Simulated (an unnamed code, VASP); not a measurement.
## TaN: VASP beside the unnamed code

One calculation is typed for both programs; each brings its own data sets. How far apart do they land? Of the first pair: The structure shown is the end of the unnamed-code relaxation below.

Program: the unnamed code. Level of theory: plane waves, with VASP 6.6.1 beside it; PBEsol. Results are calculated unless marked as measured.

## (1) Set-up

It takes space group P-62m (No. 189, hexagonal). Conventional cell: a = 5.285 Å, b = 5.285 Å, c = 2.946 Å, α = 90.00°, β = 90.00°, γ = 120.00°. N has 5 Ta at 2.07 to 2.20 Å nearest. Nearest to Ta lie 6 N at 2.20 Å. Ta has 3 N at 2.07 Å nearest. Farther neighbours and most contacts between anions are not listed.

## (2) the unnamed code: relaxation, PBEsol

The unnamed code runs on its PAW soft_1 files.

This run makes the geometry at which the two programs are then compared.

Input file input.yaml:

```yaml
crystal:
  lattice:
    - [5.2835716963, 0.0, 0.0]
    - [-2.6417858482, 4.5757073117, 0.0]
    - [0.0, 0.0, 2.9479706848]
  atoms:
    - { symbol: "N", position: [0.3917144823, 0.0, 0.0] }
    - { symbol: "N", position: [0.6082855177, 0.6082855177, 0.0] }
    - { symbol: "N", position: [0.0, 0.3917144823, 0.0] }
    - { symbol: Ta, position: [0.3333333333, 0.6666666667, 0.5] }
    - { symbol: Ta, position: [0.6666666667, 0.3333333333, 0.5] }
    - { symbol: Ta, position: [0.0, 0.0, 0.0] }
kpoints:
  mp_grid: { grid: [9, 9, 12] }
hamiltonian:
  xc: pbesol
  pseudopotentials: { kind: paw, paw: { folder: soft_1 }, xc_functional: pbe }
scf:
  occupations: { method: methfessel_paxton, width: 0.2 }
output:
  forces: true
  stress: true
  eigenvalues: true
relax:
  adjacent_minimum: "off"
  f_tol: 0.001
  max_steps: 60
  cell: { stress_tol: 0.01, fix: [volume] }
```

Command:

```bash
$ dft run input.yaml --threads 8 --pin off --max-ram 16384MiB --backend cpu --events-out ev --progress --plain --runs-dir out
```

Numbers of over 12 decimals in the logs are rounded to 6 here.

The program printed:

```text
Engine: dft, aarch64-unknown-linux-gnu
Pseudopotentials: kind: paw
Pseudopotential: N, paw, valence charge 5, recommended cutoff 420 eV (normal), soft_1/N.paw
Pseudopotential: Ta, paw, valence charge 13, recommended cutoff 420 eV (normal), soft_1/Ta.paw
Functional definition: PBEsol
  exchange = pbesol_x
  correlation = pbesol_c
Crystal: 6 atoms, lattice volume = 71.270 Å³
Basis set: ecut = 420 eV, 1347 PW (Γ), exchange–correlation on 72×72×40 points (8 copies of the dense FFT grid, shifted against one another)
Bands: 33, of which v1, the nominal top of the filled ones, is band 27 counted from 1 (26 counted from 0)
Symmetry: 12 space group operations
Space group: P-62m (ITA 189), of the structure as read, at distance tolerance 4.1e-5 Å
k-points: 84 of 972 (time reversal used)
Non-local potential: N, projectors of the file, l = 0: 2, l = 1: 2, l = 2: 1
Non-local potential: Ta, projectors of the file, l = 0: 3, l = 1: 2, l = 2: 2, l = 3: 1
PAW form: soft (Blöchl's): semilocal exchange-correlation on the pseudo side does not see the compensation charge
PAW frozen core: N, regenerated for the run's functional, and the local potential with it (the file was generated under x = pbe(κ = 0.804, μ = 0.219515), c = pbe(β = 0.066725))
PAW frozen core: Ta, regenerated for the run's functional, and the local potential with it (the file was generated under x = pbe(κ = 0.804, μ = 0.219515), c = pbe(β = 0.066725))
PAW one-centre angular grid: N, 110 points (default); XC on 64 Gauss nodes
PAW one-centre angular grid: Ta, 590 points (default); XC on 64 Gauss nodes
Initial density: superposition of atomic densities (chi_scale 0.1, normalization cell, long waves kept (reshape's long-wave potential 0.01 eV rms))
Initial wavefunctions: pseudopotential atomic-orbital guess
Functional: x = pbesol(κ = 0.804, μ = 0.123457), c = pbesol(β = 0.046)
SCF iter   1: F=—  HF=-30566.150520 eV  |F-HF|=—  |Δ(HF+E_count)|=         —  Δρ=6.00e-2  dr2=3.46e0  ethr=3.10e-3  ⟨swp⟩=4.4  Hψ=10807  notcnv=0
preconditioner: auto → Kerker (q_TF=auto, 2.605 Å⁻¹)  [metal: Δε(μ)=0.121 eV  Ē_g=9.517 eV  σ=0.200 eV  W_gap=0.48  n_scr=26 (ndim 8)  ℏωp=24.1 eV  f_vac=0.000  D(μ)=0.22/eV (n_scr^D=0)]
SCF iter   2: F=—  HF=-30565.596982 eV  |F-HF|=—  |Δ(HF+E_count)|=   5.54e-1  S|Δr|=    0.00e0  Δρ=3.15e-2  dr2=5.26e-1  ethr=3.10e-3  ⟨swp⟩=2.0  Hψ=4858  notcnv=0  defer=75
SCF iter   3: F=—  HF=-30565.532928 eV  |F-HF|=—  |Δ(HF+E_count)|=   6.41e-2  S|Δr|=    0.00e0  Δρ=1.18e-2  dr2=6.89e-2  ethr=9.75e-4  ⟨swp⟩=1.5  Hψ=2763  notcnv=0  defer=75
SCF iter   4: F=—  HF=-30565.523413 eV  |F-HF|=—  |Δ(HF+E_count)|=   9.51e-3  S|Δr|=    0.00e0  Δρ=2.43e-3  dr2=4.83e-3  ethr=1.28e-4  ⟨swp⟩=2.3  Hψ=3702  notcnv=0  defer=71
SCF iter   5: F=—  HF=-30565.522729 eV  |F-HF|=—  |Δ(HF+E_count)|=   6.84e-4  S|Δr|=    0.00e0  Δρ=8.72e-4  dr2=5.55e-4  ethr=8.94e-6  ⟨swp⟩=2.2  Hψ=3472  notcnv=0  defer=72
SCF iter   6: F=—  HF=-30565.522607 eV  |F-HF|=—  |Δ(HF+E_count)|=   1.22e-4  S|Δr|=    0.00e0  Δρ=1.68e-4  dr2=2.41e-5  ethr=1.03e-6  ⟨swp⟩=2.2  Hψ=3834  notcnv=0  defer=72
SCF iter   7: F=—  HF=-30565.522611 eV  |F-HF|=—  |Δ(HF+E_count)|=   3.91e-6  S|Δr|=    0.00e0  Δρ=3.32e-5  dr2=8.31e-7  ethr=4.46e-8  ⟨swp⟩=2.0  Hψ=4000  notcnv=0  defer=72
SCF iter   8: F=-30565.522611 eV  HF=-30565.522611 eV  |F-HF|=4.93e-9  |Δ(HF+E_count)|=   1.30e-7  S|Δr|=    0.00e0  Δρ=5.00e-6  dr2=1.74e-8  ethr=1.85e-10  ⟨swp⟩=9.8  Hψ=11672  notcnv=0
SCF 1 converged in 8 iterations: F = -30565.522611 eV  dr2 = 1.74e-8
  greatest PAW one-centre occupation: 0.999 electrons in one spin orbital (limit 2), on the Ta atom at site 4 (counted from 0), in its partial waves of l = 0
relax step   1: F+E_penalty+E_count = -30565.52261113 eV  Δ(F+E_penalty+E_count) = +0.000e0 eV  max|allowed force component| = 7.683e-2 eV/Å  Δτ_max = 0.0000 Å  P = -17.016 GPa  Ω = 71.270 Å³  fix = [volume]  reactions: volume -17.016 GPa  (8 SCF iters, dr2 threshold 1.00e-7 eV, accepted)
[...]
relax step   3: F+E_penalty+E_count = -30565.52314343 eV  Δ(F+E_penalty+E_count) = -5.323e-4 eV  max|allowed force component| = 2.097e-2 eV/Å  Δτ_max = 0.0058 Å  P = -16.852 GPa  Ω = 71.270 Å³  energy of the carried Pulay correction = +1.868e-16 eV  fix = [volume]  reactions: volume -16.852 GPa  (8 SCF iters, accepted)
[...]
relax step   4: F+E_penalty+E_count = -30565.52319835 eV  Δ(F+E_penalty+E_count) = -5.492e-5 eV  max|allowed force component| = 5.182e-4 eV/Å  Δτ_max = 0.0011 Å  P = -16.877 GPa  Ω = 71.270 Å³  energy of the carried Pulay correction = +3.662e-15 eV  fix = [volume]  reactions: volume -16.877 GPa  (4 SCF iters, dr2 threshold 8.26e-8 eV, accepted)
[...]
relax step   5: F+E_penalty+E_count = -30565.52319877 eV  Δ(F+E_penalty+E_count) = -4.139e-7 eV  max|allowed force component| = 2.518e-5 eV/Å  Δτ_max = 0.0000 Å  P = -16.878 GPa  Ω = 71.270 Å³  energy of the carried Pulay correction = +2.803e-15 eV  fix = [volume]  reactions: volume -16.878 GPa  (3 SCF iters, dr2 threshold 1.29e-9 eV, accepted)
[...]
relax step   6: F+E_penalty+E_count = -30565.52319184 eV  Δ(F+E_penalty+E_count) = +6.926e-6 eV  max|allowed force component| = 1.163e-5 eV/Å  Δτ_max = 0.0000 Å  P = -16.878 GPa  Ω = 71.270 Å³  fix = [volume]  reactions: volume -16.878 GPa  stress off target by 3.13e-3 GPa on what of the cell is left free  SCF on the basis re-selected at this cell (its energy is not comparable with the rows above)  (5 SCF iters)
basis re-selected at this cell: Δ(F+E_penalty+E_count) = +6.926e-6 eV, ΔP = -0.000 GPa vs the last step (what re-selecting the basis moved, of the pressure what is left beyond the Pulay correction that the steps carried, after the strain that the cell walked since its last selection, with what the two solves' SCF thresholds leave and, on support functions, any second-order correction that the steps lacked; it is no m [...]
SCF converged after 5 iterations
Stability not checked: this state was not tested for a lower state beside it, because cold or Methfessel-Paxton smearing, or corrected tetrahedra, fill the levels in a way that the test cannot read (fill_not_monotonic; see scf.lower_state_search)
Free energy (F): -30565.523192 eV
Harris-Foulkes:  -30565.523192 eV  (|F-HF|=7.28e-12)
Internal energy: -30565.526412 eV  (E = F + TS)
E sigma→0 (E₀):  -30565.523997 eV
Entropy (-TS):   0.003220 eV (0.537 meV/atom)
Fermi energy:    18.531410 eV
Step filling:    the computed levels leave a gap of 0.1164 eV = 0.6 smearing widths at the electron count; against every level under it full and every level over it empty, smearing changes F+E_penalty+E_count by +1.859 meV and its σ→0 estimate by +1.054 meV
--- Per-component energies (eV) ---
  E_band       = -279.717889
  E_kinetic    = 1557.020909
  E_local      = -2085.914040  (includes V_loc(G=0)·N_el)
  E_nonlocal   = 79.151160
  E_hartree    = 734.442817
  E_xc         = -1131.741456
  E_vxc        = -923.720155  (∫ρ·V_xc dr)
  E_paw        = -24913.104196  (= ΣΔE_a)
  E_vpaw       = -375.144115  (= ΣTr[D̂ρ^β])
  E_aug_tail   = 0.002706  (compensation charges beyond the density's cutoff)
  E_ewald      = -4806.109746
  E_core_change = 0.725435  (= ΣΔE_core)
  E_smearing   = 0.003220  (= −TS)
  E_closure    = 0.000000  (closes the sum)
  Σ components = -30565.523192   (vs F -30565.523192, Δ=0.00e0)
--- Forces (eV/Å), atoms counted from 1 ---
  atom   1  N     -0.00001163    -0.00000000     0.00000000
  atom   2  N      0.00000581     0.00001007     0.00000000
  atom   3  N      0.00000581    -0.00001007     0.00000000
  atom   4  Ta     0.00000000    -0.00000000     0.00000000
  atom   5  Ta     0.00000000     0.00000000     0.00000000
  atom   6  Ta    -0.00000000     0.00000000     0.00000000
  max |Σ_I F_I| component: 4.58e-16 eV/Å
--- Stress (GPa, compression-positive) ---
      -16.876708      -0.000000       0.000000
        0.000000     -16.876708       0.000000
        0.000000       0.000000     -16.881406
  P = ⅓ Tr σ = -16.8783 GPa (-168.783 kbar)
--- Band table (eV; the first three rows and the last of 84) ---
  k-point 0: bands = [... 23 lower, 14.3609, 15.2484, 16.5652, 17.5876, 17.5876, 19.0570, 19.0570, 20.0693, ... 2 higher]
  k-point 1: bands = [... 23 lower, 13.9325, 15.5102, 16.9055, 17.2863, 17.2863, 19.4268, 19.4268, 20.1801, ... 2 higher]
  k-point 2: bands = [... 23 lower, 13.4228, 16.2344, 16.9068, 16.9068, 17.6866, 19.8439, 19.8439, 20.3074, ... 2 higher]
  k-point 83: bands = [... 23 lower, 14.5433, 16.0621, 16.0621, 16.8144, 20.8256, 20.8256, 20.8313, 20.9007, ... 2 higher]
--- Relaxed structure (5 steps of the walk, 4 accepted, 1 SCFs on fresh bases) ---
  F+E_penalty+E_count = -30565.52319184 eV   max|allowed force component| = 1.163e-5 eV/Å   (the final SCF, on the basis selected at the relaxed cell)
  cell:  # Å, volume = 71.2704 Å³
    - [5.285471, 2.8878020180859382e-11, 0.0]
    - [-2.642735, 4.577352, 0.0]
    - [0.0, 0.0, 2.945853]
  atoms:
    - { symbol: N, position: [0.390830, 0, 0.0] }
    - { symbol: N, position: [0.609170, 0.609170, 0.0] }
    - { symbol: N, position: [2.7755575615628914e-17, 0.390830, 0.0] }
    - { symbol: Ta, position: [0.333333, 0.666667, 0.500000] }
    - { symbol: Ta, position: [0.666667, 0.333333, 0.500000] }
    - { symbol: Ta, position: [0, 0, 0.0] }
```

Wall time 26 s (8 threads of Arm Neoverse N1, shared host); peak memory 0.55 GiB.

## (3) VASP: single point, PBEsol, cell relaxed in part, pair 1

The same cell, functional, mesh and smearing now go to VASP, with its own data sets.

Lines of VASP's logs that name or quote its potential files are left out.

Input file INCAR:

```
SYSTEM = TaN
PREC = Accurate
ENCUT = 600
EDIFF = 1E-06
NELM = 120
ISMEAR = 1
SIGMA = 0.2
LREAL = .FALSE.
ALGO = Normal
GGA = PS
NBANDS = 30
LASPH = .TRUE.
LORBIT = 11
LWAVE = .FALSE.
LCHARG = .FALSE.
ISIF = 2
GGA_COMPAT = .FALSE.
KPAR = 2
```

Input file POSCAR:

```
TaN
1.0
    5.2854706153      0.0000000000      0.0000000000
   -2.6427353077      4.5773518238      0.0000000000
    0.0000000000      0.0000000000      2.9458528215
N Ta
3 3
Direct
    0.3908301574      0.0000000000      0.0000000000
    0.6091698426      0.6091698426      0.0000000000
    0.0000000000      0.3908301574      0.0000000000
    0.3333333333      0.6666666667      0.5000000000
    0.6666666667      0.3333333333      0.5000000000
    0.0000000000      0.0000000000      0.0000000000
```

Input file KPOINTS:

```
Automatic mesh
0
Gamma
9 9 12
0 0 0
```

Potentials, in the order of the species: N and Ta_pv (PBE family, release 64).

Command:

```bash
$ mpirun -np 2 vasp_std
```

The program printed:

```text
[banner, memory and clock lines left out]
running    2 mpi-ranks, on    1 nodes
 distrk:  each k-point on    1 cores,    2 groups
 distr:  one band on    1 cores,    1 groups

 POSCAR found type information on POSCAR N Ta
 POSCAR found :  2 types and       6 ions
|                                                                             |
|               ----> ADVICE to this user running VASP <----                  |
|                                                                             |
|     You enforced a specific xc type in the INCAR file but a different       |
|     [... a line on the potential file left out ...]
|     I HOPE YOU KNOW WHAT YOU ARE DOING!                                     |
|                                                                             |

 LDA part: xc-table for (Slater+PW92), standard interpolation
 POSCAR, INCAR and KPOINTS ok, starting setup
 FFT: planning ... GRIDC
 FFT: planning ... GRID_SOFT
 FFT: planning ... GRID
 WAVECAR not read
 entering main loop
       N       E                     dE             d eps       ncg     rms          rms(c)
DAV:   1     0.468239927288E+03    0.46824E+03   -0.28766E+04  5040   0.186E+03
DAV:   2    -0.471935783903E+02   -0.51543E+03   -0.49619E+03  5750   0.506E+02
DAV:   3    -0.797535598926E+02   -0.32560E+02   -0.31977E+02  6208   0.120E+02
DAV:   4    -0.805135964098E+02   -0.76004E+00   -0.75383E+00  6280   0.177E+01
DAV:   5    -0.805328633034E+02   -0.19267E-01   -0.19237E-01  6252   0.221E+00    0.400E+01
DAV:   6    -0.716483903249E+02    0.88845E+01   -0.55653E+01  6550   0.403E+01    0.170E+01
DAV:   7    -0.713477718553E+02    0.30062E+00   -0.26116E+00  6062   0.917E+00    0.965E+00
DAV:   8    -0.712737670455E+02    0.74005E-01   -0.42417E-01  6126   0.411E+00    0.933E-01
DAV:   9    -0.712582891525E+02    0.15478E-01   -0.53962E-02  6316   0.137E+00    0.379E-01
DAV:  10    -0.712579673241E+02    0.32183E-03   -0.16379E-02  6620   0.638E-01    0.189E-01
DAV:  11    -0.712575294091E+02    0.43791E-03   -0.56352E-03  6654   0.416E-01    0.596E-02
DAV:  12    -0.712574634041E+02    0.66005E-04   -0.37121E-04  6490   0.110E-01    0.182E-02
DAV:  13    -0.712574621178E+02    0.12863E-05   -0.29169E-05  6880   0.301E-02    0.608E-03
DAV:  14    -0.712574619604E+02    0.15739E-06   -0.63403E-07  4040   0.616E-03
   1 F= -.71257462E+02 E0= -.71258522E+02  d E =0.318149E-02
```

From OUTCAR (step 3):

```text
ion  position               nearest neighbor table
   1  0.391  0.000  0.000-   6 2.07   4 2.20   4 2.20   5 2.20   5 2.20
   2  0.609  0.609  0.000-   6 2.07   4 2.20   4 2.20   5 2.20   5 2.20
   3  0.000  0.391  0.000-   6 2.07   5 2.20   5 2.20   4 2.20   4 2.20
   4  0.333  0.667  0.500-   1 2.20   1 2.20   3 2.20   3 2.20   2 2.20   2 2.20   5 3.05   5 3.05
                             5 3.05   6 3.39   6 3.39   6 3.39   6 3.39   6 3.39   6 3.39
   5  0.667  0.333  0.500-   3 2.20   3 2.20   1 2.20   1 2.20   2 2.20   2 2.20   4 3.05   4 3.05
                             4 3.05   6 3.39   6 3.39   6 3.39   6 3.39   6 3.39   6 3.39
   6  0.000  0.000  0.000-   2 2.07   1 2.07   3 2.07   4 3.39   5 3.39   4 3.39   5 3.39   5 3.39
                             5 3.39   4 3.39   4 3.39   5 3.39   5 3.39   4 3.39   4 3.39

  LATTYP: Found a hexagonal cell.
 ALAT       =     5.2854706153
 C/A-ratio  =     0.5573492005

 Subroutine GETGRP returns: Found 12 space group operations
 (whereof 12 operations were pure point group operations)

The static configuration has the point symmetry D_3h.

 Found     84 irreducible k-points:

   k-points           NKPTS =     84   k-points in BZ     NKDIM =     84   number of bands    NBANDS=     30

   dimension x,y,z NGX =    42 NGY =   42 NGZ =   24
   dimension x,y,z NGXF=    84 NGYF=   84 NGZF=   48

   ENCUT  =  600.0 eV  44.10 Ry    6.64 a.u.  10.56 10.56  5.88*2*pi/ulx,y,z

   NELECT =      48.0000    total number of electrons

 k-points in reciprocal lattice and weights: Automatic mesh
   0.00000000  0.00000000  0.00000000       0.001
   0.11111111  0.00000000  0.00000000       0.006
   0.22222222 -0.00000000  0.00000000       0.006
   0.33333333  0.00000000  0.00000000       0.006
   0.44444444 -0.00000000  0.00000000       0.006
   0.11111111  0.11111111  0.00000000       0.006
   0.22222222  0.11111111  0.00000000       0.012
   0.33333333  0.11111111  0.00000000       0.012
   0.44444444  0.11111111  0.00000000       0.006
[...]
0.33333333  0.22222222  0.50000000       0.012
   0.33333333  0.33333333  0.50000000       0.002

 average (electrostatic) potential at core
       1 -62.3629       2 -62.3629       3 -62.3629       4 -36.3361       5 -36.3361
       6 -35.7023

 E-fermi :   7.7569

 k-point     1 :       0.0000    0.0000    0.0000
  band No.  band energies     occupation
    ...
     21       3.5865      2.00000
     22       4.4872      2.00000
     23       5.7864      2.00000
     24       6.8149      2.00000
     25       6.8149      2.00000
     26       8.2688     -0.00177
     27       8.2688     -0.00177
     28       9.2918     -0.00000
     29       9.4847     -0.00000
     30       9.5338     -0.00000

 k-point     2 :       0.1111    0.0000    0.0000
  band No.  band energies     occupation
    ...
     21       3.7801      2.00000
     22       4.3703      2.00000
     23       5.4013      2.00000
     24       6.7237      2.00000
     25       7.3219      2.00872
     26       8.3606     -0.00017
     27       8.4114     -0.00004
     28       8.8374     -0.00000
     29       9.5299     -0.00000
     30      10.1493     -0.00000

 k-point     3 :       0.2222   -0.0000    0.0000
  band No.  band energies     occupation
    ...
     20       3.1340      2.00000
     21       4.0283      2.00000
     22       4.0688      2.00000
     23       4.9045      2.00000
     24       6.4030      2.00000
     25       8.0966     -0.03722
     26       8.6140     -0.00000
     27       8.6959     -0.00000
     28       8.8094     -0.00000
     29       9.6379     -0.00000
    ...

  Total       -7.1927819     -7.1927819     -7.2623762      0.0000000     -0.0000000      0.0000000
  in kB     -161.6957008   -161.6957008   -163.2601987      0.0000000     -0.0000000      0.0000000
  external PRESSURE =    -162.2172001 kB  Pullay stress =       0.0000000 kB

  energy-cutoff  :      600.00
  volume of cell :       71.27
      direct lattice vectors                 reciprocal lattice vectors
     5.285470615  0.000000000  0.000000000     0.189197911  0.109233465  0.000000000
    -2.642735308  4.577351824  0.000000000     0.000000000  0.218466930  0.000000000
     0.000000000  0.000000000  2.945852821     0.000000000  0.000000000  0.339460272

 POSITION                                       TOTAL-FORCE (eV/Angst)
 -----------------------------------------------------------------------------------
      2.06572      0.00000      0.00000         0.002518      0.000000      0.000000
      1.60987      2.78838      0.00000        -0.001259     -0.002181      0.000000
     -1.03286      1.78897      0.00000        -0.001259      0.002181     -0.000000
     -0.00000      3.05157      1.47293         0.000000      0.000000     -0.000000
      2.64274      1.52578      1.47293        -0.000000      0.000000     -0.000000
      0.00000      0.00000      0.00000        -0.000000      0.000000     -0.000000
 -----------------------------------------------------------------------------------
    total drift:                                0.000000      0.000001      0.000000

  FREE ENERGIE OF THE ION-ELECTRON SYSTEM (eV)
  ---------------------------------------------------
  free  energy   TOTEN  =       -71.2574619604 eV

  energy  without entropy=      -71.2606434506  energy(sigma->0) =      -71.25852246

 total charge
# of ion       s       p       d       tot
------------------------------------------
    1        1.226   2.507   0.000   3.733
    2        1.226   2.507   0.000   3.733
    3        1.226   2.507   0.000   3.733
    4        0.283   6.239   2.325   8.847
    5        0.283   6.239   2.325   8.847
    6        0.327   6.205   2.366   8.897
--------------------------------------------------
tot          4.570  26.203   7.016  37.789

[... 3 further parts left out ...]
```

The run ends at a pressure of -16.22 GPa, with forces up to 0.0025 eV/Å.

## (4) Side by side

Known differences besides the potentials themselves: the data sets hold 54 valence electrons in the unnamed code (on its PAW soft_1 files) and 48 in VASP; the cutoff is 420 eV in the unnamed code and 600 eV in VASP; the unnamed code makes its cores anew for this functional, VASP keeps those of its PBE data sets; the unnamed code's pressure holds a Pulay correction, VASP's none. Total energies have different zeros and are not compared.

Compared:

```
      quantity  unnamed   VASP  difference
pressure (GPa)  -16.88  -16.22       -0.66
```

The largest component of a force difference here is 3 meV/Å.

[end of part 1 of 2]

[Lines on the potential files, build, host, timing and source positions are cut from VASP's logs without a mark.]

[Logs are printed without paths, hosts, clocks, repeated set-up lines and the standing remarks that a program may print on its own settings, such as how far it seeks lower states.]

[Hosts, paths, dates, database ids (printed as entryN), source tags and the programs' standing remarks are cut or masked in the printed files.]

[VASP runs that did not converge can be left out without a line of their own.]
